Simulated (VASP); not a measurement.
# HfVSi (P4/nmm) in VASP: further runs, part 2 of 2

VASP 6.6.1. Earlier steps stand in the parts before.

## Step 4: Single point, PBEsol, collinear spin, ferromagnetic start (15.20 Å³/atom)

This run uses another cell than the first one, of 15.20 Å³/atom.

INCAR

```
SYSTEM = HfVSi
PREC = Accurate
ENCUT = 520
EDIFF = 1E-6
ISMEAR = -1
SIGMA = 0.05
LREAL = .FALSE.
LASPH = .TRUE.
NELM = 150
ALGO = Normal
ISIF = 2
LWAVE = .FALSE.
LCHARG = .FALSE.
ISPIN = 2
MAGMOM = 0 0 2 2 0 0
LORBIT = 11
LMAXMIX = 4
GGA = PS
NBANDS = 40
```

KPOINTS

```
Automatic mesh
0
G
  7 7 4
  0 0 0
```

POSCAR

```
HfVSi
1.0
    3.5981924270      0.0000000000      0.0000000000
    0.0000000000      3.5981924270      0.0000000000
    0.0000000000      0.0000000000      7.0424840660
Hf V Si
2 2 2
Direct
    0.5000000000      0.0000000000      0.6396312300
    0.0000000000      0.5000000000      0.3603687700
    0.5000000000      0.5000000000      0.0000000000
    0.0000000000      0.0000000000      0.0000000000
    0.5000000000      0.0000000000      0.2471592300
    0.0000000000      0.5000000000      0.7528407700
```

Potentials or basis: VASP PAW PBE potentials, release 64 (Hf_pv, V_sv, Si).

The run is started by

```
> cat potpaw_PBE.64/Hf_pv/POTCAR potpaw_PBE.64/V_sv/POTCAR potpaw_PBE.64/Si/POTCAR > POTCAR
> mpirun -np 1 vasp_std > vasp.out
```

OUTCAR:

```text
SYSTEM = HfVSi
   PREC = Accurate
   ENCUT = 520
   EDIFF = 1E-6
   ISMEAR = -1
   LREAL = .FALSE.
   LASPH = .TRUE.
   NELM = 150
   ISIF = 2
   ISPIN = 2
   LORBIT = 11
   GGA = PS

 ion  position               nearest neighbor table
   1  0.500  0.000  0.640-   6 2.67   6 2.67   6 2.67   6 2.67   5 2.76   3 3.11   4 3.11   4 3.11
                             3 3.11   2 3.22   2 3.22   2 3.22   2 3.22
   2  0.000  0.500  0.360-   5 2.67   5 2.67   5 2.67   5 2.67   6 2.76   3 3.11   3 3.11   4 3.11
                             4 3.11   1 3.22   1 3.22   1 3.22   1 3.22
   3  0.500  0.500  0.000-   5 2.50   6 2.50   5 2.50   6 2.50   4 2.54   4 2.54   4 2.54   4 2.54
                             2 3.11   1 3.11   2 3.11   1 3.11
   4  0.000  0.000  0.000-   5 2.50   6 2.50   6 2.50   5 2.50   3 2.54   3 2.54   3 2.54   3 2.54
                             1 3.11   2 3.11   2 3.11   1 3.11
   5  0.500  0.000  0.247-   3 2.50   4 2.50   3 2.50   4 2.50   2 2.67   2 2.67   2 2.67   2 2.67
                             1 2.76
   6  0.000  0.500  0.753-   3 2.50   4 2.50   4 2.50   3 2.50   1 2.67   1 2.67   1 2.67   1 2.67
                             2 2.76

  LATTYP: Found a simple tetragonal cell.
 ALAT       =     3.5981924270
 C/A-ratio  =     1.9572283053

  Lattice vectors:

 A1 = (   3.5981924270,   0.0000000000,   0.0000000000)
 A2 = (   0.0000000000,   3.5981924270,   0.0000000000)
 A3 = (   0.0000000000,   0.0000000000,   7.0424840660)

Analysis of symmetry for initial positions (statically):
=====================================================================
 Subroutine PRICEL returns:
 Original cell was already a primitive cell.

 Routine SETGRP: Setting up the symmetry group for a
 simple tetragonal supercell.

 Subroutine GETGRP returns: Found 16 space group operations
 (whereof  8 operations were pure point group operations)
 out of a pool of 16 trial point group operations.

The static configuration has the point symmetry D_2d.
 The point group associated with its full space group is D_4h.

Analysis of symmetry for dynamics (positions and initial velocities):
=====================================================================
 Subroutine PRICEL returns:
 Original cell was already a primitive cell.

 Routine SETGRP: Setting up the symmetry group for a
 simple tetragonal supercell.

 Subroutine GETGRP returns: Found 16 space group operations
 (whereof  8 operations were pure point group operations)
 out of a pool of 16 trial point group operations.

The dynamic configuration has the point symmetry D_2d.
 The point group associated with its full space group is D_4h.

Analysis of structural, dynamic, and magnetic symmetry:
=====================================================================
 Subroutine PRICEL returns:
 Original cell was already a primitive cell.

 Routine SETGRP: Setting up the symmetry group for a
 simple tetragonal supercell.

 Subroutine GETGRP returns: Found 16 space group operations
 (whereof  8 operations were pure point group operations)
 out of a pool of 16 trial point group operations.

The overall configuration has the point symmetry D_2d.
 The point group associated with its full space group is D_4h.

 Subroutine INISYM returns: Found 16 space group operations
 (whereof  8 operations are pure point group operations),
 and found     1 'primitive' translations

----------------------------------------------------------------------------------------

                                     Primitive cell

  volume of cell :      91.1790

  direct lattice vectors                    reciprocal lattice vectors
[... 110 lines left out ...]
   ISMEAR =    -1;   SIGMA  =   0.05  broadening in eV -4-tet -1-fermi 0-gaus
   EFERMI_NEDOS =   21; number of points for ismear=-14 and -15
   IALGO  =     38    algorithm
   IMIX   =      4    mixing-type and parameters
     AMIX     =   0.40;   BMIX     =  1.00
     AMIX_MAG =   1.60;   BMIX_MAG =  1.00
  volume/ion in A,a.u.               =      15.20       102.55
  Fermi-wavevector in a.u.,A,eV,Ry     =   1.374805  2.598005 25.716231  1.890090
  Thomas-Fermi vector in A             =   2.500199
   LORBIT       =     11    0 simple, 1 ext, 2 COOP (PROOUT), +10 PAW based schemes
   GGA     = PS    functional components
   LHFCALC =     F    Hartree Fock is set to
   AEXX    =    0.0000 exact exchange contribution
   IVDW    =     0    specifies the selected vdW correction
   LEPSILON=     F    determine dielectric tensor
   LRPA    =     F    only Hartree local field effects (RPA)
 spin polarized calculation
  energy-cutoff  :      520.00
  volume of cell :       91.18
 maximum number of plane-waves:      2476
 NGX is ok and might be reduce to    28
   NGX = 13   NGY = 13   NGZ = 27

 number of electron      54.0000003 magnetization       0.0027838

 number of electron      54.0000003 magnetization      -0.0010865

 Free energy of the ion-electron system (eV)
  ---------------------------------------------------
  ext. energy  EPLUGINS =         0.00000000
  ---------------------------------------------------
  free energy    TOTEN  =       -56.42491414 eV

  energy without entropy =      -56.40715035  energy(sigma->0) =      -56.41603224

 E-fermi :   8.1576     XC(G=0): -12.2479

 val. band max:        8.1461151830   @ k =   0.0000   0.0000   0.0000
 cond. band min:       8.1655194669   @ k =   0.1429   0.0000   0.0000
 fundamental gap:      0.0194042839
 Fermi energy:         8.1575536682

 spin component 1

 k-point     1 :       0.0000    0.0000    0.0000
  band No.  band energies     occupation
      1     -55.5473      1.00000
      2     -55.3323      1.00000
      3     -29.7421      1.00000
      4     -29.7421      1.00000
      5     -29.5380      1.00000
      6     -29.3454      1.00000
[... 997 lines left out ...]
     38      12.5064      0.00000
     39      13.4258      0.00000

 [... further k-points ...]

 spin component 2

 k-point     1 :       0.0000    0.0000    0.0000
  band No.  band energies     occupation
      1     -55.5471      1.00000
      2     -55.3322      1.00000
      3     -29.7419      1.00000
      4     -29.7419      1.00000
      5     -29.5379      1.00000
      6     -29.3454      1.00000
[... 997 lines left out ...]
     38      12.5062      0.00000
     39      13.4257      0.00000

 [... further k-points ...]

 [bands above 39 left out]

------------------------ aborting loop because EDIFF is reached ----------------------------------------

  FORCE on cell =-STRESS in cart. coord.  units (eV):
  Direction    XX          YY          ZZ          XY          YZ          ZX
  --------------------------------------------------------------------------------------
  -------------------------------------------------------------------------------------
  Total        2.1549194      2.1549194      2.7999128      0.0000000      0.0000000      0.0000000
  in kB       37.8657856     37.8657856     49.1994722      0.0000000      0.0000000      0.0000000
  external PRESSURE =      41.6436811 kB  Pullay stress =       0.0000000 kB

 VOLUME and BASIS-vectors are now :
 -----------------------------------------------------------------------------
  energy-cutoff  :      520.00
  volume of cell :       91.18
      direct lattice vectors                 reciprocal lattice vectors
     3.598192427  0.000000000  0.000000000     0.277917321  0.000000000  0.000000000
     0.000000000  3.598192427  0.000000000     0.000000000  0.277917321  0.000000000
     0.000000000  0.000000000  7.042484066     0.000000000  0.000000000  0.141995351

 POSITION                                       TOTAL-FORCE (eV/Angst)
 -----------------------------------------------------------------------------------
      1.79910      0.00000      4.50459         0.000000     -0.000000     -0.065985
      0.00000      1.79910      2.53789         0.000000      0.000000      0.065985
      1.79910      1.79910      0.00000         0.000000     -0.000000      0.000000
      0.00000      0.00000      0.00000         0.000000      0.000000      0.000000
      1.79910      0.00000      1.74061         0.000000     -0.000000      0.140682
      0.00000      1.79910      5.30187        -0.000000      0.000000     -0.140682
 -----------------------------------------------------------------------------------
    total drift:                                0.000000      0.000000      0.000000

  FREE ENERGIE OF THE ION-ELECTRON SYSTEM (eV)
  ---------------------------------------------------
  free  energy   TOTEN  =       -56.4249141385 eV

  energy  without entropy=      -56.4071503494  energy(sigma->0) =      -56.41603224

 total charge

# of ion       s       p       d       tot
------------------------------------------
    1        0.321   6.507   1.685   8.514
    2        0.321   6.507   1.685   8.514
    3        2.307   6.247   3.164  11.717
    4        2.307   6.247   3.164  11.717
    5        0.761   1.029   0.000   1.790
    6        0.761   1.029   0.000   1.790
--------------------------------------------------
tot          6.777  27.566   9.698  44.041

 magnetization (x)

# of ion       s       p       d       tot
------------------------------------------
    1       -0.000  -0.000  -0.000  -0.000
    2       -0.000  -0.000  -0.000  -0.000
    3       -0.000  -0.000   0.000  -0.000
    4       -0.000  -0.000   0.000  -0.000
    5        0.000   0.000   0.000   0.000
    6        0.000   0.000   0.000   0.000
--------------------------------------------------
tot         -0.000  -0.000  -0.000  -0.000
```

Wall time 3.4 min (1 thread of Oxide Virtual Turin-like, shared host); peak memory 0.3 GiB.

Results:

- Free energy: -56.4249 eV
- Pressure: 4.2 GPa
- Largest force: 0.141 eV/Å
- Band gap on the k mesh: zero (filled and empty bands overlap)
- Net moment: 0.00 μB per cell
- Valence electrons inside the program's atomic spheres: Hf 8.51; V 11.72; Si 1.79

Forces on the atoms (eV/Å):
```
Hf   0.000  0.000 -0.066
Hf   0.000  0.000  0.066
V    0.000  0.000  0.000
V    0.000  0.000  0.000
Si   0.000  0.000  0.141
Si   0.000  0.000 -0.141
```

Stress tensor (GPa, compression positive):
```
3.79 0.00 0.00
0.00 3.79 0.00
0.00 0.00 4.92
```

Levels at points of the mesh, in eV from the Fermi level:
Spin up:
```csv
k point,band 23,band 24,band 25,band 26,band 27,band 28,band 29,band 30,band 31,band 32
"(0.00, 0.00, 0.00)",-1.86,-1.18,-0.01,0.04,0.04,1.22,1.22,1.69,1.88,2.58
"(0.00, 0.00, 0.50)",-1.54,-1.11,-1.10,-0.33,-0.33,1.69,1.69,1.77,1.80,1.80
```
Spin down:
| k point | band 23 | band 24 | band 25 | band 26 | band 27 | band 28 | band 29 | band 30 | band 31 | band 32 |
| --- | --- | --- | --- | --- | --- | --- | --- | --- | --- | --- |
| (0.00, 0.00, 0.00) | -1.86 | -1.18 | -0.01 | 0.04 | 0.04 | 1.22 | 1.22 | 1.70 | 1.88 | 2.58 |
| (0.00, 0.00, 0.50) | -1.54 | -1.11 | -1.10 | -0.33 | -0.33 | 1.69 | 1.69 | 1.77 | 1.80 | 1.80 |

Caveat: the cell stands under pressure; the moments typed at the start vanished in this run; the PAW data sets were made with another functional, which shifts forces and pressure a little; spin-orbit coupling is left out, which moves the levels of the heavy elements.

## Step 5: The runs side by side

```csv
cell,gap on the mesh (eV),pressure (GPa),moment (μB),largest force (eV/Å)
"a = 3.719, b = 3.719, c = 7.279 Å, 6 atoms",none,-11.5,0.00,0.11
"a = 3.573, b = 3.573, c = 6.993 Å, 6 atoms",none,8.4,0.00,0.21
"a = 3.598, b = 3.598, c = 7.042 Å, 6 atoms",none,4.2,0.00,0.14
```

Alike in all rows: task single point; level PBEsol; potentials or basis VASP PAW PBE potentials, release 64 (Hf_pv, V_sv, Si); spin collinear, ferromagnetic start; k mesh 7 × 7 × 4; cutoff (eV) 520; smearing fermi-dirac 0.05 eV.

Caveats: the moments typed at the start vanished in this run; the PAW data sets were made with another functional, which shifts forces and pressure a little; spin-orbit coupling is left out, which moves the levels of the heavy elements; the cell stands under pressure (at least some runs); the cell stands under tension (at least some runs).

Absolute energies hang on the potentials; compare differences alone.

The gap in the log of VASP goes by the Fermi energy; the results here count the filled bands.